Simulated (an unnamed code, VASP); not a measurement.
# Cross-check of HfO2 between VASP and the unnamed code, part 2 of 2

One calculation is typed for both programs; each brings its own data sets. How far apart do they land? The cell is taken from a series of runs on this material, whose earlier steps may have relaxed, scaled, displaced or heated it; both programs get it as it stands.

VASP 6.6.1 and the unnamed code.

So far: Starting point; VASP: zone-centre phonons, PBEsol.

**2. VASP: zone-centre phonons, PBEsol (continued)**

Level of this step: PBEsol; plane waves and PAW (O, Hf_pv) (VASP).

Numbers of over 12 decimals in the logs are rounded to 6 here.

OUTCAR, selected parts (step 2):

```text
ion  position               nearest neighbor table
   1  0.250  0.250  0.250-   3 2.17   3 2.17   3 2.17   3 2.17
   2  0.750  0.750  0.750-   3 2.17   3 2.17   3 2.17   3 2.17
   3  0.000  0.000  0.000-   2 2.17   2 2.17   2 2.17   1 2.17   1 2.17   1 2.17   2 2.17   1 2.17

  LATTYP: Found a body centered tetragonal cell.
 ALAT       =     3.5313363908
 C/A-ratio  =     1.4340913405

 Subroutine GETGRP returns: Found 16 space group operations
 (whereof 16 operations were pure point group operations)

The static configuration has the point symmetry D_4h.

 Found     59 irreducible k-points:

   k-points           NKPTS =     59   k-points in BZ     NKDIM =     59   number of bands    NBANDS=     17

   dimension x,y,z NGX =    28 NGY =   28 NGZ =   28
   dimension x,y,z NGXF=    56 NGYF=   56 NGZF=   56

   ENCUT  =  600.0 eV  44.10 Ry    6.64 a.u.   7.10  7.10  7.05*2*pi/ulx,y,z

   NELECT =      22.0000    total number of electrons

 k-points in reciprocal lattice and weights: Automatic mesh
   0.00000000  0.00000000  0.00000000       0.002
   0.12500000  0.00000000  0.00000000       0.016
   0.25000000  0.00000000  0.00000000       0.016
   0.37500000  0.00000000  0.00000000       0.016
   0.50000000  0.00000000  0.00000000       0.008
   0.12500000  0.12500000  0.00000000       0.004
   0.25000000  0.12500000  0.00000000       0.016
   0.37500000  0.12500000  0.00000000       0.016
   0.50000000  0.12500000  0.00000000       0.016
[...]
-0.37500000  0.12500000  0.50000000       0.008
  -0.25000000  0.25000000  0.50000000       0.004

 average (electrostatic) potential at core
       1 -69.3443       2 -69.3443       3 -36.6740

  Total        0.4961906      0.4961906     -0.8447978      0.0000000      0.0000000      0.0000000
  in kB       25.1764835     25.1764835    -42.8646512      0.0000000      0.0000000      0.0000000
  external PRESSURE =       2.4961052 kB  Pullay stress =       0.0000000 kB

  energy-cutoff  :      600.00
  volume of cell :       31.58
      direct lattice vectors                 reciprocal lattice vectors
     0.000000000  2.497031909  2.532129469    -0.200237730  0.200237730  0.197462257
     2.497031909  0.000000000  2.532129469     0.200237730 -0.200237730  0.197462257
     2.497031909  2.497031909  0.000000000     0.200237730  0.200237730 -0.197462257

 POSITION                                       TOTAL-FORCE (eV/Angst)
 -----------------------------------------------------------------------------------
      1.24852      1.24852      1.26606         0.000000      0.000000      0.000000
      3.74555      3.74555      3.79819        -0.000000     -0.000000     -0.000000
      0.00000      0.00000      0.00000         0.000000     -0.000000      0.000000
 -----------------------------------------------------------------------------------
    total drift:                                0.000000      0.000000      0.000000

 MACROSCOPIC STATIC DIELECTRIC TENSOR (including local field effects in DFT)
 ------------------------------------------------------
           5.281991     0.000000    -0.000000
           0.000000     5.281991     0.000000
           0.000000     0.000000     5.380802
 ------------------------------------------------------

 PIEZOELECTRIC TENSOR (including local field effects)  for field in x, y, z        (C/m^2)
          XX          YY          ZZ          XY          YZ          ZX
  --------------------------------------------------------------------------------
  x     0.00000     0.00000     0.00000     0.00000     0.00000     0.00000
  y     0.00000     0.00000     0.00000     0.00000     0.00000     0.00000
  z     0.00000     0.00000     0.00000     0.00000     0.00000     0.00000

 BORN EFFECTIVE CHARGES (including local field effects) (in |e|, cummulative output)
 ---------------------------------------------------------------------------------
 ion    1
    1    -2.74823     0.00000     0.00000
    2     0.00000    -2.74823     0.00000
    3     0.00000     0.00000    -2.79734
 ion    2
    1    -2.74823     0.00000     0.00000
    2     0.00000    -2.74823     0.00000
    3     0.00000     0.00000    -2.79734
 ion    3
    1     5.49645     0.00000     0.00000
    2     0.00000     5.49645     0.00000
    3     0.00000     0.00000     5.59468

 Eigenvectors and eigenvalues of the dynamical matrix
 ----------------------------------------------------

   1 f  =   17.958444 THz   112.836234 2PiTHz  599.029228 cm-1    74.270125 meV
             X         Y         Z           dx          dy          dz
      1.248516  1.248516  1.266065     0.234808    0.666982    0.000000
      3.745548  3.745548  3.798194    -0.234808   -0.666982   -0.000000
      0.000000  0.000000  0.000000    -0.000000   -0.000000    0.000000

   2 f  =   17.958444 THz   112.836234 2PiTHz  599.029228 cm-1    74.270125 meV
             X         Y         Z           dx          dy          dz
      1.248516  1.248516  1.266065     0.666982   -0.234808    0.000000
      3.745548  3.745548  3.798194    -0.666982    0.234808   -0.000000
      0.000000  0.000000  0.000000    -0.000000   -0.000000    0.000000

   3 f  =   17.231542 THz   108.268974 2PiTHz  574.782386 cm-1    71.263901 meV
             X         Y         Z           dx          dy          dz
      1.248516  1.248516  1.266065    -0.000000    0.000000    0.707107
      3.745548  3.745548  3.798194    -0.000000    0.000000   -0.707107
      0.000000  0.000000  0.000000    -0.000000    0.000000   -0.000000

   4 f  =    7.475651 THz    46.970899 2PiTHz  249.360869 cm-1    30.916793 meV
             X         Y         Z           dx          dy          dz
      1.248516  1.248516  1.266065     0.651025   -0.000000    0.000000
      3.745548  3.745548  3.798194     0.651025   -0.000000    0.000000
      0.000000  0.000000  0.000000    -0.390298    0.000000    0.000000

   5 f  =    7.475651 THz    46.970899 2PiTHz  249.360869 cm-1    30.916793 meV
             X         Y         Z           dx          dy          dz
      1.248516  1.248516  1.266065    -0.000000   -0.651025   -0.000000
      3.745548  3.745548  3.798194    -0.000000   -0.651025   -0.000000
      0.000000  0.000000  0.000000     0.000000    0.390298    0.000000

   6 f  =    7.398760 THz    46.487782 2PiTHz  246.796079 cm-1    30.598800 meV
             X         Y         Z           dx          dy          dz
      1.248516  1.248516  1.266065    -0.000000    0.000000   -0.651041
      3.745548  3.745548  3.798194    -0.000000    0.000000   -0.651041
      0.000000  0.000000  0.000000    -0.000000   -0.000000    0.390245

   7 f/i=    0.002732 THz     0.017167 2PiTHz    0.091138 cm-1     0.011300 meV
             X         Y         Z           dx          dy          dz
      1.248516  1.248516  1.266065    -0.000000   -0.000000    0.275945
      3.745548  3.745548  3.798194    -0.000000   -0.000000    0.275945
      0.000000  0.000000  0.000000    -0.000000   -0.000000    0.920711

   8 f/i=    0.003184 THz     0.020005 2PiTHz    0.106201 cm-1     0.013167 meV
             X         Y         Z           dx          dy          dz
      1.248516  1.248516  1.266065    -0.275370   -0.018377   -0.000000
      3.745548  3.745548  3.798194    -0.275370   -0.018377   -0.000000
      0.000000  0.000000  0.000000    -0.918645   -0.061307   -0.000000

   9 f/i=    0.003184 THz     0.020005 2PiTHz    0.106201 cm-1     0.013167 meV
             X         Y         Z           dx          dy          dz
      1.248516  1.248516  1.266065    -0.018377    0.275370    0.000000
      3.745548  3.745548  3.798194    -0.018377    0.275370    0.000000
      0.000000  0.000000  0.000000    -0.061307    0.918645    0.000000

 MACROSCOPIC STATIC DIELECTRIC TENSOR IONIC CONTRIBUTION
 ------------------------------------------------------
          27.868112     0.000000    -0.000000
           0.000000    27.868112     0.000000
          -0.000000     0.000000    29.481133
 ------------------------------------------------------

 ELASTIC MODULI CONTR FROM IONIC RELAXATION (kBar)
 Direction    XX          YY          ZZ          XY          YZ          ZX
 --------------------------------------------------------------------------------
 XX           0.0000      0.0000      0.0000      0.0000      0.0000      0.0000
 YY           0.0000      0.0000      0.0000      0.0000      0.0000      0.0000
 ZZ           0.0000      0.0000      0.0000      0.0000      0.0000      0.0000
 XY           0.0000      0.0000      0.0000   -331.9304     -0.0000     -0.0000
 YZ           0.0000      0.0000      0.0000     -0.0000   -335.1475      0.0000
 ZX           0.0000      0.0000      0.0000     -0.0000      0.0000   -322.0436
 --------------------------------------------------------------------------------

 PIEZOELECTRIC TENSOR IONIC CONTR  for field in x, y, z        (C/m^2)
          XX          YY          ZZ          XY          YZ          ZX
  --------------------------------------------------------------------------------
  x     0.00000     0.00000     0.00000    -0.00000     0.00000    -0.00000
  y     0.00000     0.00000     0.00000     0.00000    -0.00000    -0.00000
  z     0.00000     0.00000     0.00000     0.00000    -0.00000    -0.00000
```

**3. The unnamed code: zone-centre phonons, PBEsol**

The unnamed code runs on its PAW soft_1 files.

The same cell, functional and mesh now go to the unnamed code, which takes its cutoff from its data sets.

input.yaml reads:

```yaml
crystal:
  lattice:
    - [0.0, 2.4970319086, 2.5321294692]
    - [2.4970319086, 0.0, 2.5321294692]
    - [2.4970319086, 2.4970319086, 0.0]
  atoms:
    - { symbol: O, position: [0.25, 0.25, 0.25] }
    - { symbol: O, position: [0.75, 0.75, 0.75] }
    - { symbol: Hf, position: [0.0, 0.0, 0.0] }
kpoints:
  mp_grid: { grid: [8, 8, 8] }
hamiltonian:
  xc: pbesol
  pseudopotentials: { kind: paw, paw: { folder: soft_1 }, xc_functional: pbe }
scf:
  occupations: { method: fixed }
output:
  eigenvalues: true
phonons:
  method: dfpt
  dielectric: true
  rigid_motions: translations
```

Started as:

```bash
$ dft run input.yaml --threads 4 --pin off --max-ram 10240MiB --backend cpu --events-out ev --progress --plain --runs-dir out
```

What it wrote:

```text
Engine: dft, x86_64-unknown-linux-gnu
Pseudopotentials: kind: paw
Pseudopotential: O, paw, valence charge 6, recommended cutoff 420 eV (normal), soft_1/O.paw
Pseudopotential: Hf, paw, valence charge 26, recommended cutoff 420 eV (normal), soft_1/Hf.paw
Functional definition: PBEsol
  exchange = pbesol_x
  correlation = pbesol_c
Crystal: 3 atoms, lattice volume = 31.577 Å³
Basis set: ecut = 420 eV, 609 PW (Γ), exchange–correlation on 48×48×48 points (8 copies of the dense FFT grid, shifted against one another)
Bands: 23, of which v1, the nominal top of the filled ones, is band 19 counted from 1 (18 counted from 0)
Symmetry: 16 space group operations
k-points: 260 of 512 (irreducible under 1 space group operation, time reversal used)
Non-local potential: O, projectors of the file, l = 0: 2, l = 1: 2, l = 2: 1
Non-local potential: Hf, projectors of the file, l = 0: 3, l = 1: 2, l = 2: 2, l = 3: 3
PAW form: soft (Blöchl's): semilocal exchange-correlation on the pseudo side does not see the compensation charge
PAW frozen core: O, regenerated for the run's functional, and the local potential with it (the file was generated under x = pbe(κ = 0.804, μ = 0.219515), c = pbe(β = 0.066725))
PAW frozen core: Hf, regenerated for the run's functional, and the local potential with it (the file was generated under x = pbe(κ = 0.804, μ = 0.219515), c = pbe(β = 0.066725))
PAW one-centre angular grid: O, 110 points (default); XC on 64 Gauss nodes
PAW one-centre angular grid: Hf, 590 points (default); XC on 64 Gauss nodes
Initial density: superposition of atomic densities (chi_scale 0.1, normalization cell, long waves kept (reshape's long-wave potential 0.00 eV rms))
Initial wavefunctions: pseudopotential atomic-orbital guess
Functional: x = pbesol(κ = 0.804, μ = 0.123457), c = pbesol(β = 0.046)
SCF iter   1: F=—  HF=-16726.426693 eV  |F-HF|=—  |Δ(HF+E_count)|=         —  Δρ=9.05e-2  dr2=1.91e0  ethr=3.10e-3  ⟨swp⟩=4.1  Hψ=19711  notcnv=0  defer=497
preconditioner: auto → none  [insulator: Δε(μ)=2.969 eV  Ē_g=19.367 eV  n_scr=14 (ndim 8)  ℏωp=39.6 eV  f_vac=0.000  ε∞_Penn≈5.2]
SCF iter   2: F=—  HF=-16725.919156 eV  |F-HF|=—  |Δ(HF+E_count)|=   5.08e-1  Δρ=3.68e-2  dr2=3.64e-1  ethr=3.10e-3  ⟨swp⟩=2.1  Hψ=14009  notcnv=0  defer=466
SCF iter   3: F=—  HF=-16725.851993 eV  |F-HF|=—  |Δ(HF+E_count)|=   6.72e-2  Δρ=2.62e-2  dr2=1.15e-1  ethr=9.59e-4  ⟨swp⟩=2.0  Hψ=10399  notcnv=0  defer=520
SCF iter   4: F=—  HF=-16725.834327 eV  |F-HF|=—  |Δ(HF+E_count)|=   1.77e-2  Δρ=5.66e-3  dr2=4.99e-3  ethr=3.03e-4  ⟨swp⟩=2.8  Hψ=11860  notcnv=0  defer=520
SCF iter   5: F=—  HF=-16725.837199 eV  |F-HF|=—  |Δ(HF+E_count)|=   2.87e-3  Δρ=2.62e-3  dr2=7.34e-4  ethr=1.31e-5  ⟨swp⟩=2.0  Hψ=12041  notcnv=0  defer=520
SCF iter   6: F=—  HF=-16725.837520 eV  |F-HF|=—  |Δ(HF+E_count)|=   3.21e-4  Δρ=2.20e-4  dr2=4.93e-6  ethr=1.93e-6  ⟨swp⟩=2.0  Hψ=9884  notcnv=0  defer=520
SCF iter   7: F=—  HF=-16725.837521 eV  |F-HF|=—  |Δ(HF+E_count)|=   8.16e-7  Δρ=1.71e-5  dr2=6.65e-8  ethr=1.30e-8  ⟨swp⟩=2.1  Hψ=10713  notcnv=0
SCF iter   8: F=—  HF=-16725.837520 eV  |F-HF|=—  |Δ(HF+E_count)|=   3.78e-7  Δρ=1.96e-6  dr2=5.68e-10  ethr=1.75e-10  ⟨swp⟩=2.1  Hψ=10973  notcnv=0
SCF iter   9: F=-16725.837520 eV  HF=-16725.837520 eV  |F-HF|=1.82e-11  |Δ(HF+E_count)|=  7.86e-10  Δρ=2.75e-7  dr2=1.10e-11  ethr=1.00e-12  ⟨swp⟩=8.5  Hψ=40933  notcnv=0
SCF 1 converged in 9 iterations: F = -16725.837520 eV  dr2 = 1.10e-11
  greatest PAW one-centre occupation: 0.999 electrons in one spin orbital (limit 2), on the Hf atom at site 2 (counted from 0), in its partial waves of l = 3
NSCF: frozen V_eff on 3 k-points
DFPT response loops at Γ: preconditioner auto → none (the input reference at scf.mixing.eps_inf says where Resta's filter doesn't serve); β = 0.50; Broyden in place of MSR1
SCF converged after 9 iterations
Free energy (F): -16725.837520 eV
Harris-Foulkes:  -16725.837520 eV  (|F-HF|=1.82e-11)
Internal energy: -16725.837520 eV  (E = F + TS)
E sigma→0 (E₀):  -16725.837520 eV
Fermi energy:    15.339743 eV
--- Per-component energies (eV) ---
  E_band       = 26.498534
  E_kinetic    = 744.214316
  E_local      = -6888.182263  (includes V_loc(G=0)·N_el)
  E_nonlocal   = 176.763154
  E_hartree    = 3291.763373
  E_xc         = -406.478212
  E_vxc        = -436.867241  (∫ρ·V_xc dr)
  E_paw        = -7893.224828  (= ΣΔE_a)
  E_vpaw       = -152.957612  (= ΣTr[D̂ρ^β])
  E_aug_tail   = 0.001640  (compensation charges beyond the density's cutoff)
  E_ewald      = -5752.016332
  E_core_change = 1.321632  (= ΣΔE_core)
  E_smearing   = -0.000000  (= −TS)
  E_closure    = 0.000000  (closes the sum)
  Σ components = -16725.837520   (vs F -16725.837520, Δ=0.00e0)
--- Band table (eV; the first three rows and the last of 260) ---
  k-point 0: bands = [... 15 lower, 9.6408, 14.5200, 14.7078, 14.7078, 19.0333, 19.2045, 21.1283, 26.0713]
  k-point 1: bands = [... 15 lower, 10.0978, 14.1274, 14.3236, 14.3950, 19.3648, 19.5085, 21.7379, 25.3176]
  k-point 2: bands = [... 15 lower, 11.1562, 13.2241, 13.7534, 13.8322, 19.8720, 19.9390, 22.3535, 24.7442]
  k-point 259: bands = [... 15 lower, 12.0879, 12.4509, 13.3820, 13.3980, 19.8724, 19.9355, 22.5186, 24.1684]
--- Phonons (Γ-DFPT): 4 representative perturbations + reference, on 260 of 512 k-points (Σ response iterations 16) ---
  k mesh reduced under 1 symmetry operation, with k and −k counted as one. Each operation leaves every solved perturbation unchanged. A smaller set is not considered because the run solves the response to a homogeneous field
  ASR residual: 6.130e-5 → 0.000e0 eV/Å²; symmetrization residual: 8.317e-6 eV/Å²
  ASR residual per site (eV/Å²): 6.13e-5 6.13e-5 4.55e-5
  Γ frequencies (cm⁻¹): 0.00 0.00 0.00 250.98 253.18 253.18 578.61 602.26 602.26
  ε∞ (high-frequency dielectric tensor):
        5.342096     0.000000     0.000000
        0.000000     5.342096     0.000000
        0.000000     0.000000     5.442644
  ε⁰ (static dielectric tensor: ions relaxed, cell fixed):
       32.815137     0.000000     0.000000
        0.000000    32.815137    -0.000000
        0.000000    -0.000000    34.430357
  ε⁰ − ε∞ (ionic part):
       27.473041     0.000000     0.000000
        0.000000    27.473041    -0.000000
        0.000000    -0.000000    28.987713
  softest optical mode at Γ: 250.98 cm⁻¹; the repairs (sum rule, projections) moved no ω² at Γ by more than (1.52 cm⁻¹)²
  Born effective charges Z* (e; rows j = field, columns β = displacement):
    site 0:
        -2.76869    0.00000    0.00000
         0.00000   -2.76869    0.00000
         0.00000   -0.00000   -2.81929
    site 1:
        -2.76869    0.00000    0.00000
         0.00000   -2.76869    0.00000
        -0.00000    0.00000   -2.81929
    site 2:
         5.53738    0.00000    0.00000
         0.00000    5.53738   -0.00000
         0.00000   -0.00000    5.63859
  Z* charge neutrality: 1.203e-5 e pre-enforcement
  k-mesh period / interband length: 28.4 Å / 1.36 Å = 20.87 at k = (0.0000, 0.0000, 0.0000), direct gap 4.326 eV — 14 or more, which is no proof of convergence
  optical modes at Γ without the LO–TO term, one row a degenerate level:
      ω (cm⁻¹)  modes    IR ((D/Å)²/amu)
        250.98      1            27.0330
        253.18      2            52.1427
        578.61      1             0.0000
        602.26      2             0.0000
  optical modes at Γ + LO–TO along q̂ = [1.0000, 0.0000, 0.0000]:
      ω (cm⁻¹)  modes    IR ((D/Å)²/amu)
        250.98      1            27.0330
        253.18      1            26.0713
[...]
optical modes at Γ + LO–TO along q̂ = [0.0000, 1.0000, 0.0000]:
      ω (cm⁻¹)  modes    IR ((D/Å)²/amu)
[...]
253.18      1            26.0713
        578.61      1             0.0000
        602.26      2             0.0000
        627.49      1            26.0713
  optical modes at Γ + LO–TO along q̂ = [0.0000, 0.0000, 1.0000]:
      ω (cm⁻¹)  modes    IR ((D/Å)²/amu)
        253.18      2            52.1427
        578.61      1             0.0000
        602.26      2             0.0000
        631.25      1            27.0330
```

Wall time 26 s (4 threads of Intel Xeon Platinum 8559C (Emerald Rapids), shared host); peak memory 1.1 GiB.

**4. Differences**

Known differences besides the potentials themselves: fixed occupations in the unnamed code, narrow Gaussian smearing in VASP; the data sets hold 38 valence electrons in the unnamed code (on its PAW soft_1 files) and 22 in VASP; the cutoff is 420 eV in the unnamed code and 600 eV in VASP; the unnamed code makes its cores anew for this functional, VASP keeps those of its PBE data sets. Total energies have different zeros and are not compared.

Compared:

```csv
quantity,unnamed code,VASP,difference
ε∞ xx,5.34,5.28,+1.14 %
ε∞ yy,5.34,5.28,+1.14 %
ε∞ zz,5.44,5.38,+1.15 %
Born charge of O1 (mean of the diagonal) (e),-2.79,-2.76,-0.02
Born charge of Hf3 (mean of the diagonal) (e),5.57,5.53,+0.04
optical mode 1 (cm⁻¹),251.0,246.8,+1.70 %
optical mode 2 to 3 (cm⁻¹),253.2,249.4,+1.53 %
optical mode 4 (cm⁻¹),578.6,574.8,+0.67 %
optical mode 5 to 6 (cm⁻¹),602.3,599.0,+0.54 %
```

Modes are paired by rising frequency, not by their patterns, so a pair may set unlike modes beside each other; they are those without the splitting of longitudinal modes.

**5. Summary of results**

```yaml
r_m_s_difference_of_the_optical_zone_centre_modes_each_program_s_sorted_by_frequency_zone_centre_phonons_pbesol: 3.7 cm⁻¹
difference_in_optical_mode_1_zone_centre_phonons_pbesol: +1.7 %
```

What this shows: The r.m.s. difference of the optical zone-centre modes, each program's sorted by frequency is 3.7 cm⁻¹ (zone-centre phonons, PBEsol). The data sets hold unlike numbers of valence electrons (38 in the unnamed code and 22 in VASP), so part of the differences may come from the potentials. Among the rows given in per cent, the largest difference of the zone-centre phonons, PBEsol pair is in optical mode 1, +1.7 %. Such differences can come from data sets, numerical settings and the points named under the comparisons, not from the functional's error against experiment.

[Lines on the potential files, build, host, timing and source positions are cut from VASP's logs without a mark.]

[Logs are printed without paths, hosts, clocks, repeated set-up lines and the standing remarks that a program may print on its own settings, such as how far it seeks lower states.]

[Hosts, paths, dates, database ids (printed as entryN), source tags and the programs' standing remarks are cut or masked in the printed files.]

[VASP runs that did not converge can be left out without a line of their own.]
